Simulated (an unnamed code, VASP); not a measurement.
# InF3 in two plane-wave programs

Wanted: the spread between two codes on one cell, functional and k mesh. The cell is taken from a series of runs on this material, whose earlier steps may have relaxed, scaled, displaced or heated it; both programs get it as it stands.

Program: the unnamed code. Level of theory: plane waves, with VASP 6.6.1 beside it; HSE06, spin-orbit coupling. Results are calculated unless marked as measured.

## (1) The structure

Symmetry: R-3c, No. 167, trigonal system. Conventional cell: a = 5.410 Å, b = 5.410 Å, c = 14.378 Å, α = 90.00°, β = 90.00°, γ = 120.00°. Nearest to In lie 6 F at 2.05 Å. F has 2 In at 2.05 Å nearest. Farther neighbours and most contacts between anions are not listed.

## (2) the unnamed code: single point, HSE06, spin-orbit coupling

The unnamed code runs on its PAW fully relativistic soft_1 files.

With cell and atoms fixed, the geometry can't cause a difference; cores, projectors, grids and the points listed under the comparison can.

Input file input.yaml:

```yaml
crystal:
  lattice:
    - [2.70515, 1.5618190807, 4.7925]
    - [-2.70515, 1.5618190807, 4.7925]
    - [0.0, -3.1236381614, 4.7925]
  atoms:
    - { symbol: In, position: [0.0, 0.0, 0.0] }
    - { symbol: In, position: [0.5, 0.5, 0.5] }
    - { symbol: F, position: [0.8584, 0.6416, 0.25] }
    - { symbol: F, position: [0.25, 0.8584, 0.6416] }
    - { symbol: F, position: [0.6416, 0.25, 0.8584] }
    - { symbol: F, position: [0.1416, 0.3584, 0.75] }
    - { symbol: F, position: [0.75, 0.1416, 0.3584] }
    - { symbol: F, position: [0.3584, 0.75, 0.1416] }
kpoints:
  mp_grid: { grid: [4, 4, 4] }
  band_path:
    path:
      - [0.0, 0.0, 0.0]
      - [0.5, 0.5, 0.5]
      - [0.76253126, 0.23746874, 0.5]
      - [0.5, -0.23746874, 0.23746874]
      - [0.5, 0.0, 0.0]
      - [0.36873437, -0.36873437, 0.0]
      - [0.63126563, 0.0, 0.36873437]
      - [0.5, 0.0, 0.5]
    npoints: 1
hamiltonian:
  xc: hse06
  pseudopotentials: { kind: paw_fr, paw: { folder: soft_1 } }
scf:
  occupations: { method: fixed }
  n_extra_bands: 12
magnetization:
  noncollinear: true
  spin_orbit: true
output:
  eigenvalues: true
  write_density: true
  write_potential: true
  elf: true
  volumetric_format: npy
```

Run with:

```console
$ dft run input.yaml --threads 4 --pin off --max-ram 138240MiB --backend cuda --events-out ev --progress --plain --runs-dir out --devices 1 --max-vram 26GiB
```

Numbers of over 12 decimals in the logs are rounded to 6 here.

What it wrote:

```text
scf.n_extra_bands = 12 over 68 filled bands (N_el = 68.0): the run solves 80 bands
GPUs: using 1 of 1 available (devices: 1).
Engine: dft, x86_64-unknown-linux-gnu
Pseudopotentials: kind: paw_fr
Pseudopotential: In, paw, valence charge 13, recommended cutoff 420 eV (normal), soft_1/In.paw
Pseudopotential: F, paw, valence charge 7, recommended cutoff 420 eV (normal), soft_1/F.paw
Functional definition: HSE06
  parameter a = 0.25
  parameter omega = 0.11/bohr
  exchange = pbe_x - a*pbe_x_sr(omega) + a*exact_x_sr(omega)
  correlation = pbe_c
davidson cushion auto → on  (no smearing: the cushion is to keep the highest requested band from converging to the state above it; pin scf.eigensolver.cushion to override)
non-collinear run that drives no moment, with spin-orbit: no starting moment large enough to seed its density (crystal.atoms[].spin), no starting occupations that ask for one, no magnetisation constraint and no magnetic field, so the semilocal B_xc is pinned to zero
device memory: the entry about to start is reckoned to put 5.8 GiB on a device that reports 47.6 GiB free (of which the cap on the GPU budget leaves the run 26.0 GiB)
GPU FFT provider: cuFFT
GPU libraries: cuBLAS 13.8.2, cuFFT 12.4.0, cuSOLVER 12.3.4
Crystal: 8 atoms, lattice volume = 121.489 Å³
Basis set: ecut = 420 eV, 2351 PW (Γ)
Bands: 80, of which v1, the nominal top of the filled ones, is band 68 counted from 1 (67 counted from 0)
Symmetry: 12 space group operations + 12 with time reversal
Magnetic group: BNS 167.104 (UNI 1334), of the structure as read, at distance tolerance 5.0e-5 Å
k-points: 13 of 64
Projection manifold: j_resolved (fully-relativistic pseudo-atomic orbitals)
Non-local potential: In, projectors of the file, resolved by j, l = 0: 2, l = 1: 4, l = 2: 4, l = 3: 2
Non-local potential: F, projectors of the file, resolved by j, l = 0: 2, l = 1: 4, l = 2: 2
PAW form: soft (Blöchl's): semilocal exchange-correlation on the pseudo side does not see the compensation charge
PAW frozen core: In, regenerated for the run's functional, and the local potential with it (the file was generated under x = pbe(κ = 0.804, μ = 0.219515), c = pbe(β = 0.066725))
PAW frozen core: F, regenerated for the run's functional, and the local potential with it (the file was generated under x = pbe(κ = 0.804, μ = 0.219515), c = pbe(β = 0.066725))
PAW one-centre angular grid: In, 590 points (default); XC on 197 of its mesh's 2783 points in the sphere
PAW one-centre angular grid: F, 110 points (default); XC on 64 Gauss nodes
Initial density: superposition of atomic densities (chi_scale 0.1, normalization cell, long waves kept (reshape's long-wave potential 0.04 eV rms))
Initial wavefunctions: pseudopotential atomic-orbital guess
GPU buffer pool allocated for 64000 grid points (all kernels)
GPU transforms: local potential and band sums: pruned to the plane-wave sphere, on 40×40×40
Functional: x = pbe(κ = 0.804, μ = 0.219515), c = pbe(β = 0.066725), warm-up for x = pbe(κ = 0.804, μ = 0.219515) + 0.25 (exact − pbe) at short range (hse, ω = 0.207870 Å⁻¹), c = pbe(β = 0.066725); HSE06 as pw.x's `hse` composes it (authors' and Libxc's form: `xc: wpbeh`)
SCF iter   1: F=—  HF=-16056.585344 eV  |F-HF|=—  |Δ(HF+E_count)|=         —  Δρ=9.81e-2  dr2=8.67e0  dr2_m=0.00e0 (ungated)  ethr=1.00e-1  |M|=0.00e0 ∫|m|=0.00e0 μB  |m|>n=0.0e0 m-floor=0.0e0 τ_xc=0.0e0  β_m=0.30  ⟨swp⟩=3.8  Hψ=3969  notcnv=0
preconditioner: auto → none  [insulator: Δε(μ)=3.420 eV  Ē_g=18.202 eV  n_scr=26 (ndim 8)  ℏωp=27.8 eV  f_vac=0.163]
SCF iter   2: F=—  HF=-16053.658653 eV  |F-HF|=—  |Δ(HF+E_count)|=    2.93e0  Δρ=4.33e-2  dr2=1.70e0  dr2_m=0.00e0 (ungated)  ethr=1.28e-2  |M|=0.00e0 ∫|m|=0.00e0 μB  |m|>n=0.0e0 m-floor=0.0e0 τ_xc=0.0e0  β_m=0.40  ⟨swp⟩=3.8  Hψ=2640  notcnv=0  defer=6
iter 3 solved again at ethr=1.70e-4 eV; its pass at ethr=2.50e-3 eV (dr2=1.16e-1 eV) is discarded
SCF iter   3: F=—  HF=-16053.048632 eV  |F-HF|=—  |Δ(HF+E_count)|=   6.10e-1  Δρ=1.34e-2  dr2=1.11e-1  dr2_m=0.00e0 (ungated)  ethr=1.70e-4  |M|=0.00e0 ∫|m|=0.00e0 μB  |m|>n=0.0e0 m-floor=0.0e0 τ_xc=0.0e0  β_m=0.47  ⟨swp⟩=3.0  Hψ=5181  notcnv=0
SCF iter   4: F=—  HF=-16053.017271 eV  |F-HF|=—  |Δ(HF+E_count)|=   3.14e-2  Δρ=2.96e-3  dr2=6.23e-3  dr2_m=0.00e0 (ungated)  ethr=1.64e-4  |M|=0.00e0 ∫|m|=0.00e0 μB  |m|>n=0.0e0 m-floor=0.0e0 τ_xc=0.0e0  β_m=0.58  ⟨swp⟩=3.1  Hψ=2451  notcnv=0
SCF iter   5: F=-16053.016900 eV  HF=-16053.016909 eV  |F-HF|=9.08e-6  |Δ(HF+E_count)|=   3.61e-4  Δρ=3.67e-4  dr2=1.19e-4  dr2_m=0.00e0 (ungated)  ethr=9.16e-6  |M|=0.00e0 ∫|m|=0.00e0 μB  |m|>n=0.0e0 m-floor=0.0e0 τ_xc=0.0e0  ⟨swp⟩=4.0  Hψ=3232  notcnv=0
SCF 1 stopped early in 5 iterations: F = -16053.016900 eV  dr2 = 1.19e-4
  greatest PAW one-centre occupation: 0.992 electrons in one spin orbital (limit 2), on the In atom at site 1 (counted from 0), in its partial waves of l = 2
[...]
Frozen-core exchange: fock
SCF iter   1: F=—  HF=-16052.397406 eV  |F-HF|=—  |Δ(HF+E_count)|=         —  Δρ=9.70e-3  dr2=1.13e-1  dr2_m=0.00e0 (ungated)  ethr=1.75e-6  |M|=0.00e0 ∫|m|=0.00e0 μB  |m|>n=0.0e0 m-floor=0.0e0 τ_xc=0.0e0  β_m=0.30  ⟨swp⟩=8.5  Hψ=5611  notcnv=0
preconditioner: auto → none  [insulator: Δε(μ)=6.628 eV  Ē_g=20.442 eV  n_scr=26 (ndim 8)  ℏωp=27.8 eV  f_vac=0.238]
SCF iter   2: F=—  HF=-16052.368590 eV  |F-HF|=—  |Δ(HF+E_count)|=   2.88e-2  Δρ=5.07e-3  dr2=1.68e-2  dr2_m=0.00e0 (ungated)  ethr=1.75e-6  |M|=0.00e0 ∫|m|=0.00e0 μB  |m|>n=0.0e0 m-floor=0.0e0 τ_xc=0.0e0  β_m=0.57  ⟨swp⟩=4.7  Hψ=3980  notcnv=0
SCF iter   3: F=—  HF=-16052.388132 eV  |F-HF|=—  |Δ(HF+E_count)|=   1.95e-2  Δρ=1.07e-3  dr2=5.08e-4  dr2_m=0.00e0 (ungated)  ethr=1.75e-6  |M|=0.00e0 ∫|m|=0.00e0 μB  |m|>n=0.0e0 m-floor=0.0e0 τ_xc=0.0e0  β_m=0.57  ⟨swp⟩=4.8  Hψ=3690  notcnv=0
SCF iter   4: F=—  HF=-16052.387790 eV  |F-HF|=—  |Δ(HF+E_count)|=   3.41e-4  Δρ=2.62e-4  dr2=5.52e-5  dr2_m=0.00e0 (ungated)  ethr=7.23e-7  |M|=0.00e0 ∫|m|=0.00e0 μB  |m|>n=0.0e0 m-floor=0.0e0 τ_xc=0.0e0  β_m=0.58  ⟨swp⟩=3.0  Hψ=2548  notcnv=0
SCF iter   5: F=-16052.387774 eV  HF=-16052.387774 eV  |F-HF|=2.35e-7  |Δ(HF+E_count)|=   1.59e-5  Δρ=3.85e-5  dr2=1.30e-5  dr2_m=0.00e0 (ungated)  ethr=5.74e-8  |M|=0.00e0 ∫|m|=0.00e0 μB  |m|>n=0.0e0 m-floor=0.0e0 τ_xc=0.0e0  ⟨swp⟩=4.0  Hψ=3084  notcnv=0
SCF 2 stopped early in 5 iterations: F = -16052.387774 eV  dr2 = 1.30e-5
  greatest PAW one-centre occupation: 0.993 electrons in one spin orbital (limit 2), on the In atom at site 1 (counted from 0), in its partial waves of l = 2
hybrid outer 1: dexx = +2.770e-2 eV, tail = 8.95e-5 eV
GPU FFT provider: cuFFT
GPU libraries: cuBLAS 13.8.2, cuFFT 12.4.0, cuSOLVER 12.3.4
Projection manifold: j_resolved (fully-relativistic pseudo-atomic orbitals)
GPU buffer pool allocated for 64000 grid points (all kernels)
GPU transforms: local potential and band sums: pruned to the plane-wave sphere, on 40×40×40
Exchange kernel: α = 0.2500, screened, ω = 0.2079 Å⁻¹, Wigner–Seitz truncation, v(0) = 1046.0441 eV·Å³, q-mesh 4×4×4, nearest image of the exchange supercell L = 21.64 Å, pair-density grid 30×30×36, without the augmentation charges, whose exchange is taken in its separable form by FFT convolution over the k-point mesh (In's pseudopotential file has no solved pseudo-atom that serves an estimate to size it by: one that folds nothing), smooth part of the exact exchange by density-matrix convolution in up to 5.99 GiB of GPU memory as planned if the GPU has room (build and FFT work areas not counted)
Frozen-core exchange: fock
SCF iter   1: F=—  HF=-16052.387783 eV  |F-HF|=—  |Δ(HF+E_count)|=         —  Δρ=6.82e-5  dr2=3.85e-6  dr2_m=0.00e0 (ungated)  ethr=6.58e-7  |M|=0.00e0 ∫|m|=0.00e0 μB  |m|>n=0.0e0 m-floor=0.0e0 τ_xc=0.0e0  β_m=0.30  ⟨swp⟩=3.9  Hψ=2402  notcnv=0
preconditioner: auto → none  [insulator: Δε(μ)=6.572 eV  Ē_g=20.403 eV  n_scr=26 (ndim 8)  ℏωp=27.8 eV  f_vac=0.249]
SCF iter   2: F=—  HF=-16052.387783 eV  |F-HF|=—  |Δ(HF+E_count)|=   3.26e-7  Δρ=3.25e-5  dr2=7.25e-7  dr2_m=0.00e0 (ungated)  ethr=5.02e-9  |M|=0.00e0 ∫|m|=0.00e0 μB  |m|>n=0.0e0 m-floor=0.0e0 τ_xc=0.0e0  β_m=0.65  ⟨swp⟩=4.7  Hψ=3356  notcnv=0
SCF iter   3: F=—  HF=-16052.387784 eV  |F-HF|=—  |Δ(HF+E_count)|=   1.32e-6  Δρ=5.40e-5  dr2=1.60e-6  dr2_m=0.00e0 (ungated)  ethr=8.74e-10  |M|=0.00e0 ∫|m|=0.00e0 μB  |m|>n=0.0e0 m-floor=0.0e0 τ_xc=0.0e0  β_m=0.65  ⟨swp⟩=5.8  Hψ=3810  notcnv=0  defer=14
iter 4 solved again at ethr=1.24e-11 eV; its pass at ethr=8.74e-10 eV (dr2=8.46e-9 eV) is discarded
SCF iter   4: F=-16052.387784 eV  HF=-16052.387784 eV  |F-HF|=7.00e-9  |Δ(HF+E_count)|=   5.67e-7  Δρ=4.11e-6  dr2=9.11e-9  dr2_m=0.00e0 (ungated)  ethr=1.24e-11  |M|=0.00e0 ∫|m|=0.00e0 μB  |m|>n=0.0e0 m-floor=0.0e0 τ_xc=0.0e0  ⟨swp⟩=3.5  Hψ=5663  notcnv=0
SCF 3 converged in 4 iterations: F = -16052.387784 eV  dr2 = 9.11e-9
hybrid outer 2: dexx = +1.265e-6 eV, tail = 3.81e-8 eV, Δε = 3.22e-3 eV (about 9.44e-5 eV left of the loop's levels)
device memory: the entry about to start is reckoned to put 1.6 GiB on a device that reports 47.1 GiB free (of which the cap on the GPU budget leaves the run 26.0 GiB)
NSCF: frozen V_eff on 8 k-points
hybrid SCF converged: 2 outer / 9 inner (+5 warm-up), last move |dexx| = 1.27e-6 eV, tail = 3.81e-8 eV
Magnetization: |M| = 0.0000 μB,  M = (+0.0000, +0.0000, +0.0000) μB
Absolute magnetization: 0.0000 μB (∫|m|)
  site 0: m = (+0.0000, +0.0000, +0.0000) μB, |m| = 0.0000 μB  (R = 0.85 Å)
  site 1: m = (+0.0000, +0.0000, +0.0000) μB, |m| = 0.0000 μB  (R = 0.85 Å)
  site 2: m = (+0.0000, +0.0000, +0.0000) μB, |m| = 0.0000 μB  (R = 0.85 Å)
  site 3: m = (+0.0000, +0.0000, +0.0000) μB, |m| = 0.0000 μB  (R = 0.85 Å)
  site 4: m = (+0.0000, +0.0000, +0.0000) μB, |m| = 0.0000 μB  (R = 0.85 Å)
  site 5: m = (+0.0000, +0.0000, +0.0000) μB, |m| = 0.0000 μB  (R = 0.85 Å)
  site 6: m = (+0.0000, +0.0000, +0.0000) μB, |m| = 0.0000 μB  (R = 0.85 Å)
  site 7: m = (+0.0000, +0.0000, +0.0000) μB, |m| = 0.0000 μB  (R = 0.85 Å)
Free energy (F): -16052.387784 eV
Frozen-core exchange: fock
Harris-Foulkes:  -16052.387784 eV  (|F-HF|=7.00e-9)
Internal energy: -16052.387784 eV  (E = F + TS)
E sigma→0 (E₀):  -16052.387784 eV
Fermi energy:    -0.425385 eV
--- Per-component energies (eV) ---
  E_band       = -566.523107
  E_kinetic    = 1639.477847
  E_local      = -6681.481456  (includes V_loc(G=0)·N_el)
  E_nonlocal   = 1176.821730
  E_hartree    = 2617.845041
  E_xc         = -591.736224
  E_vxc        = -606.067077  (∫ρ·V_xc dr)
  E_exx        = -225.865358  (= α·E_x^exact, valence–valence)
  E_paw        = -9595.257471  (= ΣΔE_a)
  E_vpaw       = -879.233236  (= ΣTr[D̂ρ^β])
  E_aug_tail   = 0.005246  (compensation charges beyond the density's cutoff)
  E_ewald      = -4393.040685
  E_core_change = 0.843546  (= ΣΔE_core)
  E_smearing   = -0.000000  (= −TS)
  E_closure    = 0.000000  (closes the sum)
  Σ components = -16052.387784   (vs F -16052.387784, Δ=0.00e0)
--- Band table (eV; the first three rows and the last of 13) ---
  k-point 0: bands = [... 64 lower, -0.4337, -0.4337, -0.4322, -0.4322, 6.1464, 6.1464, 12.6145, 12.6145, ... 8 higher]
  k-point 1: bands = [... 64 lower, -0.7242, -0.7242, -0.6652, -0.6652, 7.0040, 7.0040, 11.0848, 11.0848, ... 8 higher]
  k-point 2: bands = [... 64 lower, -0.8496, -0.8496, -0.8496, -0.8496, 8.9298, 8.9298, 8.9298, 8.9298, ... 8 higher]
  k-point 12: bands = [... 64 lower, -0.8736, -0.8736, -0.8736, -0.8736, 8.8184, 8.8184, 8.8184, 8.8184, ... 8 higher]
```

Wall time 50 s (1 × NVIDIA H100 80GB HBM3 (shared by up to 3 runs) with 4 threads of AMD EPYC 7R13 (Zen 3), shared host); peak memory 2.3 GiB.

(Part 1 of 2 ends here.)

[Lines on the potential files, build, host, timing and source positions are cut from VASP's logs without a mark.]

[Logs are printed without paths, hosts, clocks, repeated set-up lines and the standing remarks that a program may print on its own settings, such as how far it seeks lower states.]

[Hosts, paths, dates, database ids (printed as entryN), source tags and the programs' standing remarks are cut or masked in the printed files.]

[VASP runs that did not converge can be left out without a line of their own.]
